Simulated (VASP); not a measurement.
Write the native input for VASP 6.6.1 that does the following.

- Task: relaxation of cell and atoms
- Functional: r2SCAN
- Potentials or basis: VASP PAW PBE potentials, release 64 (Li_sv, Pd)
- Cutoff: 830 eV
- k mesh: 7 × 7 × 9
- Occupations: fermi-dirac, width 0.15 eV
- Spin: no spin polarisation
- Target pressure: 2 GPa
- Dipole correction: no
- Further INCAR settings: ALGO = Normal; EDIFF = 1e-07; IBRION = 2; EDIFFG = -0.01; NSW = 80; ISIF = 3

Li2Pd:

```
CELL_PARAMETERS angstrom
4.22200 0.00000 0.00000
-2.11100 3.65636 0.00000
0.00000 0.00000 2.72400
ATOMIC_POSITIONS crystal
Li 0.33333 0.66667 0.50000
Li 0.66667 0.33333 0.50000
Pd 0.00000 0.00000 0.00000
```

These files were run (other wordings do the same):

POSCAR

```
Li2Pd
1.0
    4.2220000000      0.0000000000      0.0000000000
   -2.1110000000      3.6563592548      0.0000000000
    0.0000000000      0.0000000000      2.7240000000
Li Pd
2 1
Direct
    0.3333330000      0.6666670000      0.5000000000
    0.6666670000      0.3333330000      0.5000000000
    0.0000000000      0.0000000000      0.0000000000
```

INCAR.step1

```
SYSTEM = Li2Pd
  ALGO = Normal
  EDIFF = 1E-5
  EDIFFG = -0.005
  ENCUT = 830
  GGA = PE
  GGA_COMPAT = .FALSE.
  IBRION = 2
  ISIF = 3
  ISMEAR = -1
  LASPH = .TRUE.
  LCHARG = .FALSE.
  LREAL = .FALSE.
  LWAVE = .TRUE.
  NELM = 120
  NELMIN = 4
  NSW = 100
  PREC = Accurate
  SIGMA = 0.15
```

INCAR.step2

```
SYSTEM = Li2Pd
  ALGO = Normal
  EDIFF = 1E-7
  EDIFFG = -0.01
  ENCUT = 830
  GGA_COMPAT = .FALSE.
  IBRION = 2
  ISIF = 3
  ISMEAR = -1
  ISTART = 1
  LASPH = .TRUE.
  LCHARG = .FALSE.
  LMIXTAU = .TRUE.
  LREAL = .FALSE.
  LWAVE = .FALSE.
  METAGGA = R2SCAN
  NELM = 120
  NELMIN = 4
  NSW = 80
  PREC = Accurate
  PSTRESS = 20.0
  SIGMA = 0.15
```

KPOINTS

```
k-points
0
G
  7 7 9
  0 0 0
```

Potentials or basis: VASP PAW PBE potentials, release 64 (Li_sv, Pd).

Launch:

```console
$ cat potpaw_PBE.64/Li_sv/POTCAR potpaw_PBE.64/Pd/POTCAR > POTCAR
$ cp INCAR.step1 INCAR
$ mpirun -np 1 vasp_std > vasp.out
$ cp INCAR.step2 INCAR
$ mpirun -np 1 vasp_std > vasp.out
```

Results of the run:

- Relaxed volume: 13.37 Å³/atom
- Relaxed cell: a = 4.188 Å, b = 4.188 Å, c = 2.640 Å, α = 90.00°, β = 90.00°, γ = 120.00°
- Space group after relaxing (to 0.1 Å): P6/mmm (No. 191)
- Energy change on relaxing (the run minimises the enthalpy): -1.3 meV/atom
- Ionic steps: 6
- Pressure after relaxing: 2.1 GPa
- Band gap on the k mesh: zero (bands 8 and 9 overlap by 2.25 eV)

Caveat: the cell is relaxed towards a set pressure, so the run minimises the enthalpy, not the energy; the PAW data sets were made with another functional, which shifts forces and pressure a little.

It took 6.1 min on 1 thread of Intel(R) Xeon(R) 6975P-C (Granite Rapids), with other jobs on the host, peak memory 0.24 GiB.
